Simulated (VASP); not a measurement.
# TiZn2O4 (Imma) in VASP: electric field gradients with r2SCAN

Aim: the electric field gradients of TiZn2O4 with r2SCAN.

Program: VASP 6.6.1. These are calculated values, not measurements. Logs are shortened: lines on timing, memory, paths and dates and some standing lists are left out, and cuts for length are marked.

## (1) The cell of the first run

It takes space group Imma (No. 74, orthorhombic). Conventional cell: a = 5.972 Å, b = 6.024 Å, c = 8.741 Å, α = 90.00°, β = 90.00°, γ = 90.00°. Within 2.6 Å of Ti (site symmetry 2/m) lie 6 O at 1.97 to 2.01 Å. Zn (site symmetry mm2) has 4 O at 1.99 to 2.03 Å within 2.6 Å. Zn (site symmetry 2/m) has 6 O at 2.07 to 2.23 Å within 2.7 Å. O (site symmetry m) has 1 Ti at 1.97 Å and 3 Zn at 1.99 to 2.07 Å within 2.6 Å. O (site symmetry m) has 2 Ti at 2.01 Å and 2 Zn at 2.03 to 2.23 Å and 1 O at 2.66 Å within 2.7 Å.

## (2) Electric field gradients, r2SCAN

Input file POSCAR:

```
TiZn2O4
1.0
   -2.9859270000      3.0118890000      4.3704610000
    2.9859270000     -3.0118890000      4.3704610000
    2.9859270000      3.0118890000     -4.3704610000
Ti Zn O
2 4 8
Direct
    0.5000000000      0.5000000000      0.0000000000
    0.0000000000      0.5000000000      0.5000000000
    0.8889550000      0.1389550000      0.7500000000
    0.5000000000      0.5000000000      0.5000000000
    0.5000000000      0.0000000000      0.0000000000
    0.1110450000      0.8610450000      0.2500000000
    0.2889610000      0.2752770000      0.0136840000
    0.7615930000      0.2752770000      0.4863160000
    0.7540900000      0.2810540000      0.0269640000
    0.7540900000      0.7271260000      0.4730360000
    0.2459100000      0.2728740000      0.5269640000
    0.2459100000      0.7189460000      0.9730360000
    0.2384070000      0.7247230000      0.5136840000
    0.7110390000      0.7247230000      0.9863160000
```

Input file INCAR.step1:

```
SYSTEM = TiZn2O4
PREC = Accurate
ENCUT = 520
ISMEAR = -1
SIGMA = 0.02
LREAL = .FALSE.
LASPH = .TRUE.
NELM = 100
NBANDS = 73
GGA = PE
ALGO = Normal
EDIFF = 1E-4
LWAVE = .TRUE.
LCHARG = .FALSE.
```

Input file INCAR.step2:

```
SYSTEM = TiZn2O4
PREC = Accurate
ENCUT = 520
EDIFF = 1E-8
ISMEAR = -1
SIGMA = 0.02
LREAL = .FALSE.
LASPH = .TRUE.
NELM = 100
ALGO = Normal
ISIF = 2
LWAVE = .FALSE.
LCHARG = .FALSE.
METAGGA = R2SCAN
LMIXTAU = .TRUE.
LEFG = .TRUE.
NBANDS = 73
ISTART = 1
```

Input file KPOINTS:

```
regular mesh
0
G
  5 5 5
  0 0 0
```

Potentials or basis: VASP PAW PBE potentials, release 64 (Ti_sv, Zn, O).

The run is started by

```console
$ cat potpaw_PBE.64/Ti_sv/POTCAR potpaw_PBE.64/Zn/POTCAR potpaw_PBE.64/O/POTCAR > POTCAR
$ cp INCAR.step1 INCAR
$ mpirun -np 1 vasp_std > vasp.out
$ cp INCAR.step2 INCAR
$ mpirun -np 1 vasp_std > vasp.out
```

OUTCAR:

```text
SYSTEM = TiZn2O4
   PREC = Accurate
   ENCUT = 520
   EDIFF = 1E-8
   ISMEAR = -1
   LREAL = .FALSE.
   LASPH = .TRUE.
   NELM = 100
   ISIF = 2
   METAGGA = R2SCAN
   ISTART = 1

 ion  position               nearest neighbor table
   1  0.500  0.500  0.000-   7 1.97  14 1.97  10 2.01  11 2.01  12 2.01   9 2.01
   2  0.000  0.500  0.500-   8 1.97  13 1.97  10 2.01  11 2.01  12 2.01   9 2.01
   3  0.889  0.139  0.750-   8 1.99   7 1.99  10 2.03   9 2.03
   4  0.500  0.500  0.500-   8 2.07  13 2.07   7 2.07  14 2.07  10 2.23  11 2.23   5 2.99   5 2.99

   5  0.500  0.000  0.000-   8 2.07  13 2.07   7 2.07  14 2.07   9 2.23  12 2.23   4 2.99   4 2.99

   6  0.111  0.861  0.250-  13 1.99  14 1.99  11 2.03  12 2.03
   7  0.289  0.275  0.014-   1 1.97   3 1.99   4 2.07   5 2.07
   8  0.762  0.275  0.486-   2 1.97   3 1.99   4 2.07   5 2.07
   9  0.754  0.281  0.027-   1 2.01   2 2.01   3 2.03   5 2.23
  10  0.754  0.727  0.473-   1 2.01   2 2.01   3 2.03   4 2.23
  11  0.246  0.273  0.527-   1 2.01   2 2.01   6 2.03   4 2.23
  12  0.246  0.719  0.973-   1 2.01   2 2.01   6 2.03   5 2.23
  13  0.238  0.725  0.514-   2 1.97   6 1.99   4 2.07   5 2.07
  14  0.711  0.725  0.986-   1 1.97   6 1.99   4 2.07   5 2.07

  LATTYP: Found a body centered orthorhombic cell.
 ALAT       =     5.9718540000
 B/A-ratio  =     1.0086947872
 C/A-ratio  =     1.4636864866

  Lattice vectors:

 A1 = (  -2.9859270000,   3.0118890000,   4.3704610000)
 A2 = (   2.9859270000,  -3.0118890000,   4.3704610000)
 A3 = (   2.9859270000,   3.0118890000,  -4.3704610000)

Analysis of symmetry for initial positions (statically):
=====================================================================
 Subroutine PRICEL returns:
 Original cell was already a primitive cell.

 Routine SETGRP: Setting up the symmetry group for a
 body centered orthorhombic supercell.

 Subroutine GETGRP returns: Found  8 space group operations
 (whereof  4 operations were pure point group operations)
 out of a pool of  8 trial point group operations.

The static configuration has the point symmetry C_2h.
 The point group associated with its full space group is D_2h.

Analysis of symmetry for dynamics (positions and initial velocities):
=====================================================================
 Subroutine PRICEL returns:
 Original cell was already a primitive cell.

 Routine SETGRP: Setting up the symmetry group for a
 body centered orthorhombic supercell.

 Subroutine GETGRP returns: Found  8 space group operations
 (whereof  4 operations were pure point group operations)
 out of a pool of  8 trial point group operations.

The dynamic configuration has the point symmetry C_2h.
 The point group associated with its full space group is D_2h.

 Subroutine INISYM returns: Found  8 space group operations
 (whereof  4 operations are pure point group operations),
 and found     1 'primitive' translations

----------------------------------------------------------------------------------------

                                     Primitive cell

  volume of cell :     157.2191

  direct lattice vectors                    reciprocal lattice vectors
    -2.985927000  3.011889000  4.370461000     0.000000000  0.166008774  0.114404407
     2.985927000 -3.011889000  4.370461000     0.167452185  0.000000000  0.114404407
     2.985927000  3.011889000 -4.370461000     0.167452185  0.166008774  0.000000000

  length of vectors
     6.090005316  6.090005316  6.090005316     0.201611709  0.202801880  0.235794714

  position of ions in fractional coordinates (direct lattice)
     0.500000000  0.500000000  0.000000000
     0.000000000  0.500000000  0.500000000
     0.888955000  0.138955000  0.750000000
     0.500000000  0.500000000  0.500000000
     0.500000000  0.000000000  0.000000000
     0.111045000  0.861045000  0.250000000
     0.288961000  0.275277000  0.013684000
     0.761593000  0.275277000  0.486316000
     0.754090000  0.281054000  0.026964000
     0.754090000  0.727126000  0.473036000
     0.245910000  0.272874000  0.526964000
     0.245910000  0.718946000  0.973036000
     0.238407000  0.724723000  0.513684000
     0.711039000  0.724723000  0.986316000

  ion indices of the primitive-cell ions
   primitive index   ion index
                 1           1
                 2           2
                 3           3
                 4           4
                 5           5
[... 91 lines left out ...]
   PSTRESS=    0.0 pullay stress
   NELECT =     120.0000    total number of electrons
   NUPDOWN=      -1.0000    fix difference up-down
   EMIN   =  10.00;   EMAX   =-10.00  energy-range for DOS
   EFERMI =   0.00;   METHOD = LEGACY
   ISMEAR =    -1;   SIGMA  =   0.02  broadening in eV -4-tet -1-fermi 0-gaus
   EFERMI_NEDOS =   21; number of points for ismear=-14 and -15
   IALGO  =     38    algorithm
   IMIX   =      4    mixing-type and parameters
     AMIX     =   0.40;   BMIX     =  1.00
     AMIX_MAG =   1.60;   BMIX_MAG =  1.00
  volume/ion in A,a.u.               =      11.23        75.78
  Fermi-wavevector in a.u.,A,eV,Ry     =   1.496121  2.827259 30.454991  2.238379
  Thomas-Fermi vector in A             =   2.608178
   LORBIT       =      0    0 simple, 1 ext, 2 COOP (PROOUT), +10 PAW based schemes
   METAGGA = R2SCAN    functional components
   LHFCALC =     F    Hartree Fock is set to
   AEXX    =    0.0000 exact exchange contribution
   IVDW    =     0    specifies the selected vdW correction
   LEPSILON=     F    determine dielectric tensor
   LRPA    =     F    only Hartree local field effects (RPA)
 non-spin polarized calculation
  energy-cutoff  :      520.00
  volume of cell :      157.22
 maximum number of plane-waves:      4273
 NGX is ok and might be reduce to    48
   NGX = 23   NGY = 23   NGZ = 23

 number of electron     119.9999998 magnetization

 Free energy of the ion-electron system (eV)
  ---------------------------------------------------
  ext. energy  EPLUGINS =         0.00000000
  ---------------------------------------------------
  free energy    TOTEN  =      -142.11491016 eV

  energy without entropy =     -142.11491016  energy(sigma->0) =     -142.11491016

 E-fermi :   2.8990     XC(G=0): -11.8871

 val. band max:        2.4956214396   @ k =   0.4000  -0.4000   0.4000
 cond. band min:       4.3819014212   @ k =   0.0000   0.0000   0.0000
 fundamental gap:      1.8862799816
 Fermi energy:         2.8989810127

 k-point     1 :       0.0000    0.0000    0.0000
  band No.  band energies     occupation
      1     -56.9814      2.00000
      2     -56.9502      2.00000
      3     -32.4127      2.00000
      4     -32.1904      2.00000
      5     -32.1361      2.00000
      6     -32.1223      2.00000
[... 1789 lines left out ...]
     71       8.2489      0.00000
     72       9.6444      0.00000

 [... further k-points ...]

 [bands above 72 left out]

------------------------ aborting loop because EDIFF is reached ----------------------------------------

  FORCE on cell =-STRESS in cart. coord.  units (eV):
  Direction    XX          YY          ZZ          XY          YZ          ZX
  --------------------------------------------------------------------------------------
  -------------------------------------------------------------------------------------
  Total       -5.6082416     -5.5754412     -5.8801242      0.0000000     -0.0000000      0.0000000
  in kB      -57.1520626    -56.8178026    -59.9227444      0.0000000     -0.0000000      0.0000000
  external PRESSURE =     -57.9642032 kB  Pullay stress =       0.0000000 kB

 VOLUME and BASIS-vectors are now :
 -----------------------------------------------------------------------------
  energy-cutoff  :      520.00
  volume of cell :      157.22
      direct lattice vectors                 reciprocal lattice vectors
    -2.985927000  3.011889000  4.370461000     0.000000000  0.166008774  0.114404407
     2.985927000 -3.011889000  4.370461000     0.167452185  0.000000000  0.114404407
     2.985927000  3.011889000 -4.370461000     0.167452185  0.166008774  0.000000000

 POSITION                                       TOTAL-FORCE (eV/Angst)
 -----------------------------------------------------------------------------------
      0.00000      0.00000      4.37046         0.000000      0.000000     -0.000000
      2.98593      0.00000      0.00000         0.000000      0.000000     -0.000000
      0.00000      4.51783      1.21459         0.000000     -0.000000      0.086429
      1.49296      1.50594      2.18523         0.000000      0.000000      0.000000
     -1.49296      1.50594      2.18523         0.000000      0.000000      0.000000
      2.98593     -1.50594      3.15587         0.000000      0.000000     -0.086429
     -0.00000      0.08243      2.40617         0.000000      0.043180      0.079126
      0.00000      2.92946      2.40617         0.000000     -0.043180      0.079126
     -1.33194      1.50594      4.40621         0.074047      0.000000     -0.053710
      1.33194      1.50594      4.40621        -0.074047     -0.000000     -0.053710
      1.65399      1.50594     -0.03575         0.074047      0.000000      0.053710
      4.31787      1.50594     -0.03575        -0.074047     -0.000000      0.053710
      2.98593      0.08243      1.96429         0.000000      0.043180     -0.079126
      2.98593      2.92946      1.96429         0.000000     -0.043180     -0.079126
 -----------------------------------------------------------------------------------
    total drift:                                0.000000     -0.000000     -0.000000

  FREE ENERGIE OF THE ION-ELECTRON SYSTEM (eV)
  ---------------------------------------------------
  free  energy   TOTEN  =      -142.1149101619 eV

  energy  without entropy=     -142.1149101619  energy(sigma->0) =     -142.11491016

 Electric field gradients (V/A^2)
---------------------------------------------------------------------
 ion       V_xx      V_yy      V_zz      V_xy      V_xz      V_yz
---------------------------------------------------------------------
   1      27.127     5.560   -32.687     0.001     0.001    -2.928
   2      27.124     5.562   -32.687    -0.002    -0.002     2.926
   3      14.711   -10.014    -4.698    -0.001    -0.002    -0.002
   4     -25.877   -21.670    47.547     0.000    25.135    -0.001
   5     -25.877   -21.670    47.547     0.000   -25.137    -0.001
   6      14.711   -10.014    -4.698    -0.001    -0.002    -0.002
   7      -8.249    14.430    -6.181    -0.001    -0.001    22.194
   8      -8.249    14.431    -6.182    -0.000    -0.001   -22.193
   9      23.009    -9.353   -13.657    -0.000   -24.376    -0.000
  10      23.009    -9.353   -13.656    -0.001    24.376    -0.001
  11      23.009    -9.353   -13.656    -0.001    24.376    -0.001
  12      23.009    -9.353   -13.657    -0.000   -24.376    -0.000
  13      -8.249    14.431    -6.182    -0.000    -0.001   -22.193
  14      -8.249    14.430    -6.181    -0.001    -0.001    22.194
---------------------------------------------------------------------

 Electric field gradients after diagonalization (V/A^2)
 (convention: |V_zz| > |V_xx| > |V_yy|)
----------------------------------------------------------------------
 ion       V_xx      V_yy      V_zz     asymmetry (V_yy - V_xx)/ V_zz
----------------------------------------------------------------------
   1      27.127     5.783   -32.910       0.649
   2      27.124     5.785   -32.909       0.648
   3     -10.014    -4.698    14.711       0.361
   4     -33.657   -21.670    55.327       0.217
   5     -33.658   -21.670    55.329       0.217
   6     -10.014    -4.698    14.711       0.361
   7     -20.345    -8.249    28.594       0.423
   8     -20.345    -8.249    28.594       0.423
   9     -25.824    -9.353    35.177       0.468
  10     -25.824    -9.353    35.177       0.468
  11     -25.824    -9.353    35.177       0.468
  12     -25.824    -9.353    35.177       0.468
  13     -20.345    -8.249    28.594       0.423
  14     -20.345    -8.249    28.594       0.423
----------------------------------------------------------------------

           NMR quadrupolar parameters

 Cq : quadrupolar parameter    Cq=e*Q*V_zz/h
 eta: asymmetry parameters     (V_yy - V_xx)/ V_zz
 Q  : nuclear electric quadrupole moment in mb (millibarn)
----------------------------------------------------------------------
 ion       Cq(MHz)       eta       Q (mb)
----------------------------------------------------------------------
   1      -0.080       0.649       1.000
   2      -0.080       0.648       1.000
   3       0.036       0.361       1.000
   4       0.134       0.217       1.000
   5       0.134       0.217       1.000
   6       0.036       0.361       1.000
   7       0.069       0.423       1.000
   8       0.069       0.423       1.000
   9       0.085       0.468       1.000
  10       0.085       0.468       1.000
  11       0.085       0.468       1.000
  12       0.085       0.468       1.000
  13       0.069       0.423       1.000
  14       0.069       0.423       1.000
----------------------------------------------------------------------
```

Run time: 18 min. Hardware: 1 thread of Intel Xeon 6975P-C (Granite Rapids), shared host; peak memory 0.51 GiB.

What came out:

```
Free energy            : -142.1149 eV
Pressure               : -5.8 GPa
Largest force          : 0.091 eV/Å
Band gap on the k mesh : 1.89 eV, indirect (least direct gap 2.14 eV)
```

Forces on the atoms (eV/Å):
```
Ti   0.000  0.000  0.000
Ti   0.000  0.000  0.000
Zn   0.000  0.000  0.086
Zn   0.000  0.000  0.000
Zn   0.000  0.000  0.000
Zn   0.000  0.000 -0.086
O    0.000  0.043  0.079
O    0.000 -0.043  0.079
O    0.074  0.000 -0.054
O   -0.074  0.000 -0.054
O    0.074  0.000  0.054
O   -0.074  0.000  0.054
O    0.000  0.043 -0.079
O    0.000 -0.043 -0.079
```

Levels at points of the mesh, in eV from the valence-band top:
```
           k point  band 58  band 59  band 60  band 61  band 62  band 63
(0.00, 0.00, 0.00)    -0.57    -0.57    -0.50     1.89     2.69     2.86
```

Electric field gradients, principal values (V/Å²):
```
atom    least   middle  greatest (by size)
1 Ti    5.783   27.127             -32.910
2 Ti    5.785   27.124             -32.909
3 Zn   -4.698  -10.014              14.711
4 Zn  -21.670  -33.657              55.327
5 Zn  -21.670  -33.658              55.329
6 Zn   -4.698  -10.014              14.711
 7 O   -8.249  -20.345              28.594
 8 O   -8.249  -20.345              28.594
 9 O   -9.353  -25.824              35.177
10 O   -9.353  -25.824              35.177
11 O   -9.353  -25.824              35.177
12 O   -9.353  -25.824              35.177
13 O   -8.249  -20.345              28.594
14 O   -8.249  -20.345              28.594
```

Caveat: without QUAD_EFG the Cq values of the log hold for a quadrupole moment of 1 mb, not for the nuclei; the PAW data sets were made with another functional, which shifts forces and pressure a little. A k mesh can miss the band edges.
